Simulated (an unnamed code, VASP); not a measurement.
**SnS: VASP beside the unnamed code**

Aim: how closely do two programs agree when they are given the same cell, functional and k mesh?

Main program and level: unnamed code; plane waves, with VASP 6.6.1 beside it; band structure at HSE06.

## (1) Starting point

It takes space group Pnma (No. 62, orthorhombic). Conventional cell: a = 11.200 Å, b = 3.987 Å, c = 4.334 Å, α = 90.00°, β = 90.00°, γ = 90.00°. Nearest to Sn lie 3 S at 2.63 to 2.67 Å. Nearest to S lie 3 Sn at 2.63 to 2.67 Å. Farther neighbours and most contacts between anions are not listed.

Structure file:

```cif
data_structure
_symmetry_space_group_name_H-M 'P 1'
_symmetry_Int_Tables_number 1
_cell_length_a 11.2000
_cell_length_b 3.9870
_cell_length_c 4.3340
_cell_angle_alpha 90.000
_cell_angle_beta 90.000
_cell_angle_gamma 90.000
_cell_volume 193.53
loop_
_atom_site_label
_atom_site_type_symbol
_atom_site_fract_x
_atom_site_fract_y
_atom_site_fract_z
_atom_site_occupancy
Sn1 Sn 0.11940 0.25000 0.11980 1
Sn2 Sn 0.38060 0.75000 0.61980 1
Sn3 Sn 0.61940 0.25000 0.38020 1
Sn4 Sn 0.88060 0.75000 0.88020 1
S5 S 0.85080 0.25000 0.47930 1
S6 S 0.64920 0.75000 0.97930 1
S7 S 0.35080 0.25000 0.02070 1
S8 S 0.14920 0.75000 0.52070 1
```

## (2) the unnamed code: band structure, HSE06

The unnamed code runs on its default PAW (the set named soft_2) files.

The same path points are solved in both programs, so levels can be compared one by one.

The input, input.yaml:

```yaml
crystal:
  lattice:
    - [11.2, 0.0, 0.0]
    - [0.0, 3.987, 0.0]
    - [0.0, 0.0, 4.334]
  atoms:
    - { symbol: Sn, position: [0.1194, 0.25, 0.1198] }
    - { symbol: Sn, position: [0.3806, 0.75, 0.6198] }
    - { symbol: Sn, position: [0.6194, 0.25, 0.3802] }
    - { symbol: Sn, position: [0.8806, 0.75, 0.8802] }
    - { symbol: S, position: [0.8508, 0.25, 0.4793] }
    - { symbol: S, position: [0.6492, 0.75, 0.9793] }
    - { symbol: S, position: [0.3508, 0.25, 0.0207] }
    - { symbol: S, position: [0.1492, 0.75, 0.5207] }
hamiltonian:
  xc: { exchange: pbe, correlation: pbe, exx: { coeff: 0.25, omega: 0.2 } }
  pseudopotentials: { kind: paw }
kpoints:
  mp_grid: { grid: [2, 4, 3] }
  band_path:
    path:
      - [0.0, 0.0, 0.0]
      - [0.0, 0.3, 0.0]
      - [0.0, 0.5, 0.0]
      - [0.0, 0.5, 0.5]
      - [0.0, 0.0, 0.4]
      - [0.1, 0.0, 0.0]
      - [0.5, 0.2, 0.0]
      - [0.5, 0.5, 0.2]
      - [0.5, 0.2, 0.5]
      - [0.5, 0.0, 0.2]
      - [0.4, 0.0, 0.5]
      - [0.1, 0.5, 0.0]
      - [0.5, 0.5, 0.5]
    npoints: 1
scf:
  occupations: { method: gaussian, width: 0.02 }
  n_extra_bands: 10
output:
  forces: true
  stress: true
  eigenvalues: true
```

On the command line:

```sh
> dft run input.yaml --threads 4 --pin off --max-ram 9216MiB --backend cpu --events-out ev --progress --plain --runs-dir out
```

Numbers of over 12 decimals in the logs are rounded to 6 here.

The log of the run:

```text
Warning: output.stress: scf.convergence.dr2_threshold = 1e-7 eV (the SCF's general default) is looser than the 8e-10 eV advised for a printed stress (1e-10 eV for each atom of the cell: 8). What an SCF threshold leaves in a stress goes as its square root, and in the free energy as the threshold itself, and one threshold admits the most on a small cell: [figures from the program's tests cut] Set scf.convergence.dr2_threshold to 8e-10 eV or tighter. The threshold is an SCF's pass mark: one that does not reach it within its budget of iterations ends unconverged, or closes short of it on a stop that the run arms, and scf.convergence.dr2_threshold's page says what that costs each kind of run
Warning: output.stress: scf.exx.energy_threshold = 1e-6 eV is looser than the 8e-8 eV advised for a stress under a hybrid functional (1e-8 eV for each atom of the cell: 8). Every SCF of the exchange loop can meet its threshold on dr2 while the loop round them stops early: no threshold on dr2 bounds what that leaves in the stress. Set scf.exx.energy_threshold to 8e-8 eV or tighter. The threshold is the loop's pass mark: a loop that does not reach it within its budget of cycles ends unconverged, and scf.exx.energy_threshold's page has the law
scf.n_extra_bands = 10 over 40 filled bands (N_el = 80.0): the run solves 50 bands
Engine: dft, aarch64-unknown-linux-gnu
Pseudopotentials: kind: paw
Pseudopotential: Sn, paw, valence charge 14, recommended cutoff 420 eV (normal), Sn.paw
Pseudopotential: S, paw, valence charge 6, recommended cutoff 420 eV (normal), S.paw
Functional definition: unnamed
  parameter a_1 = 0.25
  parameter omega_1 = 0.2/angstrom
  exchange = pbe_x + (-a_1)*pbe_x_sr(omega_1) + a_1*exact_x_sr(omega_1)
  correlation = pbe_c
Crystal: 8 atoms, lattice volume = 193.532 Å³
Basis set: ecut = 420 eV, 3783 PW (Γ), exchange–correlation on 150×54×60 points (8 copies of the dense FFT grid, shifted against one another)
Bands: 50, of which v1, the nominal top of the filled ones, is band 40 counted from 1 (39 counted from 0)
Symmetry: 8 space group operations
Space group: Pnma (ITA 62), of the structure as read, at distance tolerance 5.8e-5 Å
k-points: 12 of 24
Non-local potential: Sn, projectors of the file, l = 0: 2, l = 1: 2, l = 2: 2, l = 3: 2
Non-local potential: S, projectors of the file, l = 0: 2, l = 1: 2, l = 2: 2
PAW form: soft (Blöchl's): semilocal exchange-correlation on the pseudo side does not see the compensation charge
PAW frozen core: Sn, regenerated for the run's functional, and the local potential with it (the file was generated under x = pbe(κ = 0.804, μ = 0.219515), c = pbe(β = 0.066725))
PAW frozen core: S, regenerated for the run's functional, and the local potential with it (the file was generated under x = pbe(κ = 0.804, μ = 0.219515), c = pbe(β = 0.066725))
PAW one-centre angular grid: Sn, 590 points (default); XC on 64 Gauss nodes
PAW one-centre angular grid: S, 110 points (default); XC on 64 Gauss nodes
Initial density: superposition of atomic densities (neutral atoms: chi_scale 0, normalization atom), corrected by the library's trained network
Initial wavefunctions: pseudopotential atomic-orbital guess
Functional: x = pbe(κ = 0.804, μ = 0.219515), c = pbe(β = 0.066725), warm-up for x = pbe(κ = 0.804, μ = 0.219515) + 0.25 (exact − pbe) at short range (hse, ω = 0.2 Å⁻¹), c = pbe(β = 0.066725)
SCF iter   1: F=—  HF=-27708.706138 eV  |F-HF|=—  |Δ(HF+E_count)|=         —  Δρ=1.81e-3  dr2=9.17e-3  ethr=1.77e-3  ⟨swp⟩=10.0  Hψ=2695  notcnv=0
preconditioner: auto → none  [insulator: Δε(μ)=1.027 eV  Ē_g=16.627 eV  σ=0.020 eV  W_gap=1.00  n_scr=48 (ndim 8)  ℏωp=23.9 eV  f_vac=0.000  D(μ)=0.00/eV (n_scr^D=0)]
SCF iter   2: F=—  HF=-27708.707797 eV  |F-HF|=—  |Δ(HF+E_count)|=   1.66e-3  Δρ=8.01e-4  dr2=1.55e-3  ethr=1.15e-5  ⟨swp⟩=6.8  Hψ=2088  notcnv=0  defer=1
SCF iter   3: F=—  HF=-27708.707879 eV  |F-HF|=—  |Δ(HF+E_count)|=   8.18e-5  Δρ=3.65e-4  dr2=3.55e-4  ethr=1.94e-6  ⟨swp⟩=3.8  Hψ=1712  notcnv=0
iter 4 solved again at ethr=1.61e-8 eV; its pass at ethr=4.43e-7 eV (dr2=1.29e-5 eV) is discarded
SCF iter   4: F=-27708.708010 eV  HF=-27708.707984 eV  |F-HF|=2.57e-5  |Δ(HF+E_count)|=   1.05e-4  Δρ=1.20e-4  dr2=1.34e-5  ethr=1.61e-8  ⟨swp⟩=4.7  Hψ=2801  notcnv=0
SCF 1 stopped early in 4 iterations: F = -27708.708010 eV  dr2 = 1.34e-5
  greatest PAW one-centre occupation: 0.992 electrons in one spin orbital (limit 2), on the Sn atom at site 2 (counted from 0), in its partial waves of l = 2
Initial density: handed on by an earlier stage of this run
Initial wavefunctions: those handed on with the density
Functional: x = pbe(κ = 0.804, μ = 0.219515) + 0.25 (exact − pbe) at short range (hse, ω = 0.2 Å⁻¹), c = pbe(β = 0.066725)
Exchange kernel: α = 0.2500, screened, ω = 0.2000 Å⁻¹, Wigner–Seitz truncation, v(0) = 1104.2281 eV·Å³, q-mesh 2×4×3, nearest image of the exchange supercell L = 13.00 Å, pair-density grid 48×20×20, without the augmentation charges, whose exchange is taken in its separable form by FFT convolution over the k-point mesh (sized by the pseudopotential files, 75×27×30 at the most), smooth part of the exact exchange by density-matrix convolution
Frozen-core exchange: fock
[...]
Residual-converged pass: ⟨swp⟩=4.9  Hψ=1981  notcnv=0  max |occ|·‖R‖ = 6.5e-6 eV (tolerance 6.7e-6 eV)  dr2=4.81e-6  dr2_onsite=2.10e-7  max |Δocc| = 0.0e0
  greatest PAW one-centre occupation: 0.992 electrons in one spin orbital (limit 2), on the Sn atom at site 3 (counted from 0), in its partial waves of l = 2
hybrid outer 1: dexx = +2.494e-2 eV, tail = 1.76e-4 eV
Exchange kernel: α = 0.2500, screened, ω = 0.2000 Å⁻¹, Wigner–Seitz truncation, v(0) = 1104.2281 eV·Å³, q-mesh 2×4×3, nearest image of the exchange supercell L = 13.00 Å, pair-density grid 48×20×20, without the augmentation charges, whose exchange is taken in its separable form by FFT convolution over the k-point mesh (sized by the pseudopotential files, 75×27×30 at the most), smooth part of the exact exchange by density-matrix convolution
Frozen-core exchange: fock
SCF iter   1: F=—  HF=-27727.062744 eV  |F-HF|=—  |Δ(HF+E_count)|=         —  Δρ=3.30e-5  dr2=3.82e-6  ethr=1.10e-6  ⟨swp⟩=4.8  Hψ=1443  notcnv=0
preconditioner: auto → none  [insulator: Δε(μ)=1.473 eV  Ē_g=18.706 eV  σ=0.020 eV  W_gap=1.00  n_scr=48 (ndim 8)  ℏωp=23.9 eV  f_vac=0.000  D(μ)=0.00/eV (n_scr^D=0)]
SCF iter   2: F=—  HF=-27727.062751 eV  |F-HF|=—  |Δ(HF+E_count)|=   6.80e-6  Δρ=1.94e-5  dr2=9.78e-7  ethr=4.10e-9  ⟨swp⟩=4.9  Hψ=1809  notcnv=0
SCF iter   3: F=—  HF=-27727.062751 eV  |F-HF|=—  |Δ(HF+E_count)|=   1.71e-7  Δρ=8.76e-6  dr2=2.47e-7  ethr=9.09e-10  ⟨swp⟩=3.7  Hψ=1264  notcnv=0  defer=3
SCF iter   4: F=—  HF=-27727.062752 eV  |F-HF|=—  |Δ(HF+E_count)|=   8.68e-7  Δρ=3.06e-6  dr2=2.74e-8  ethr=7.32e-11  ⟨swp⟩=5.1  Hψ=1824  notcnv=0
SCF iter   5: F=—  HF=-27727.062752 eV  |F-HF|=—  |Δ(HF+E_count)|=   5.64e-8  Δρ=1.16e-6  dr2=5.22e-9  ethr=1.81e-11  ⟨swp⟩=4.7  Hψ=1407  notcnv=0  defer=12
SCF iter   6: F=—  HF=-27727.062752 eV  |F-HF|=—  |Δ(HF+E_count)|=  8.77e-10  Δρ=1.95e-7  dr2=2.59e-9  ethr=4.74e-12  ⟨swp⟩=4.0  Hψ=1315  notcnv=0
SCF iter   7: F=-27727.062752 eV  HF=-27727.062752 eV  |F-HF|=1.82e-11  |Δ(HF+E_count)|=   9.31e-9  Δρ=1.26e-7  dr2=1.65e-9  ethr=1.00e-12  ⟨swp⟩=3.6  Hψ=1175  notcnv=0
SCF 3 converged in 7 iterations: F = -27727.062752 eV  dr2 = 1.65e-9
  Residual-converged pass: ⟨swp⟩=3.2  Hψ=1317  notcnv=0  max |occ|·‖R‖ = 8.7e-7 eV (tolerance 8.9e-7 eV)  dr2=1.66e-9  dr2_onsite=1.70e-12  max |Δocc| = 0.0e0
hybrid outer 2: dexx = +2.768e-6 eV, tail = 6.59e-8 eV, Δε = 3.16e-3 eV (about 1.05e-4 eV left of the loop's levels), ΔF = 1.88e-2 eV/Å (tail 2.85e-3)
Exchange kernel: α = 0.2500, screened, ω = 0.2000 Å⁻¹, Wigner–Seitz truncation, v(0) = 1104.2281 eV·Å³, q-mesh 2×4×3, nearest image of the exchange supercell L = 13.00 Å, pair-density grid 48×20×20, without the augmentation charges, whose exchange is taken in its separable form by FFT convolution over the k-point mesh (sized by the pseudopotential files, 75×27×30 at the most), smooth part of the exact exchange by density-matrix convolution
Frozen-core exchange: fock
SCF iter   1: F=—  HF=-27727.062751 eV  |F-HF|=—  |Δ(HF+E_count)|=         —  Δρ=1.30e-6  dr2=7.85e-9  ethr=4.12e-10  ⟨swp⟩=6.3  Hψ=1623  notcnv=0
SCF iter   2: F=—  HF=-27727.062751 eV  |F-HF|=—  |Δ(HF+E_count)|=  9.06e-10  Δρ=2.28e-7  dr2=1.73e-9  ethr=5.18e-12  ⟨swp⟩=3.8  Hψ=1586  notcnv=0
SCF iter   3: F=-27727.062751 eV  HF=-27727.062751 eV  |F-HF|=8.37e-11  |Δ(HF+E_count)|=   3.52e-9  Δρ=2.09e-7  dr2=1.18e-10  ethr=1.00e-12  ⟨swp⟩=4.7  Hψ=1460  notcnv=0
SCF 4 converged in 3 iterations: F = -27727.062751 eV  dr2 = 1.18e-10
  Residual-converged pass: ⟨swp⟩=3.0  Hψ=1237  notcnv=0  max |occ|·‖R‖ = 7.8e-7 eV (tolerance 8.0e-7 eV)  dr2=1.17e-10  dr2_onsite=4.83e-12  max |Δocc| = 0.0e0
hybrid outer 3: dexx = +2.993e-9 eV, tail = 3.45e-10 eV, Δε = 1.96e-5 eV (about 1.63e-6 eV left of the loop's levels), ΔF = 7.53e-5 eV/Å (tail 1.32e-4)
NSCF: frozen V_eff on 13 k-points
hybrid SCF converged: 3 outer / 16 inner (+4 warm-up), last move |dexx| = 2.99e-9 eV, tail = 3.45e-10 eV
Stability not checked: this state was not tested for a lower state beside it, because the functional holds exact exchange (a hybrid, or Hartree-Fock), whose exchange loop this test does not read (fock_operator; see scf.lower_state_search)
Free energy (F): -27727.062751 eV
Frozen-core exchange: fock
Harris-Foulkes:  -27727.062751 eV  (|F-HF|=8.37e-11)
Internal energy: -27727.062751 eV  (E = F + TS)
E sigma→0 (E₀):  -27727.062751 eV
Fermi energy:    8.676960 eV
--- Per-component energies (eV) ---
  E_band       = -541.826308
  E_kinetic    = 1165.098740
  E_local      = -4291.724233  (includes V_loc(G=0)·N_el)
  E_nonlocal   = -20.587448
  E_hartree    = 2452.999689
  E_xc         = -1514.039146
  E_vxc        = -589.112128  (∫ρ·V_xc dr)
  E_exx        = -191.045566  (= α·E_x^exact, valence–valence)
  E_paw        = -19172.960288  (= ΣΔE_a)
  E_vpaw       = -1329.409630  (= ΣTr[D̂ρ^β])
  E_aug_tail   = 0.000005  (compensation charges beyond the density's cutoff)
  E_ewald      = -6155.470652
  E_core_change = 0.666148  (= ΣΔE_core)
  E_smearing   = -0.000000  (= −TS)
  E_closure    = 0.000000  (closes the sum)
  Σ components = -27727.062751   (vs F -27727.062751, Δ=0.00e0)
--- Forces (eV/Å), atoms counted from 1 ---
  atom   1  Sn     0.07142847     0.00000000     0.10068052
  atom   2  Sn    -0.07142847     0.00000000     0.10068052
  atom   3  Sn     0.07142847     0.00000000    -0.10068052
  atom   4  Sn    -0.07142847     0.00000000    -0.10068052
  atom   5  S      0.02794826     0.00000000     0.10899422
  atom   6  S     -0.02794826     0.00000000     0.10899422
  atom   7  S      0.02794826     0.00000000    -0.10899422
  atom   8  S     -0.02794826     0.00000000    -0.10899422
  max |Σ_I F_I| component: 3.47e-18 eV/Å
--- Stress (GPa, compression-positive) ---
        0.987904       0.000000       0.000000
        0.000000       0.278695       0.000000
        0.000000       0.000000       0.244371
  P = ⅓ Tr σ = 0.5037 GPa (5.037 kbar)
--- Band table (eV; the first three rows and the last of 12) ---
  k-point 0: bands = [... 36 lower, 5.7220, 6.6429, 6.9857, 7.3422, 9.4133, 11.4927, 11.5682, 11.7022, ... 6 higher]
  k-point 1: bands = [... 36 lower, 6.3443, 7.3322, 7.4295, 7.9405, 9.6897, 10.3714, 10.3821, 10.8076, ... 6 higher]
  k-point 2: bands = [... 36 lower, 5.9859, 6.9440, 7.1174, 7.7606, 9.6333, 9.9613, 11.1758, 11.1999, ... 6 higher]
  k-point 11: bands = [... 36 lower, 6.0678, 6.0678, 6.0678, 6.0678, 11.2823, 11.2823, 11.2823, 11.2823, ... 6 higher]
```

Run time: 2 min. Hardware: 4 threads of Arm Neoverse V2, shared host; peak memory 2.7 GiB.

(Part 1 of 2 ends here.)

[Lines on the potential files, build, host, timing and source positions are cut from VASP's logs without a mark.]

[Logs are printed without paths, hosts, clocks, repeated set-up lines and the standing remarks that a program may print on its own settings, such as how far it seeks lower states.]

[Hosts, paths, dates, database ids (printed as entryN), source tags and the programs' standing remarks are cut or masked in the printed files.]
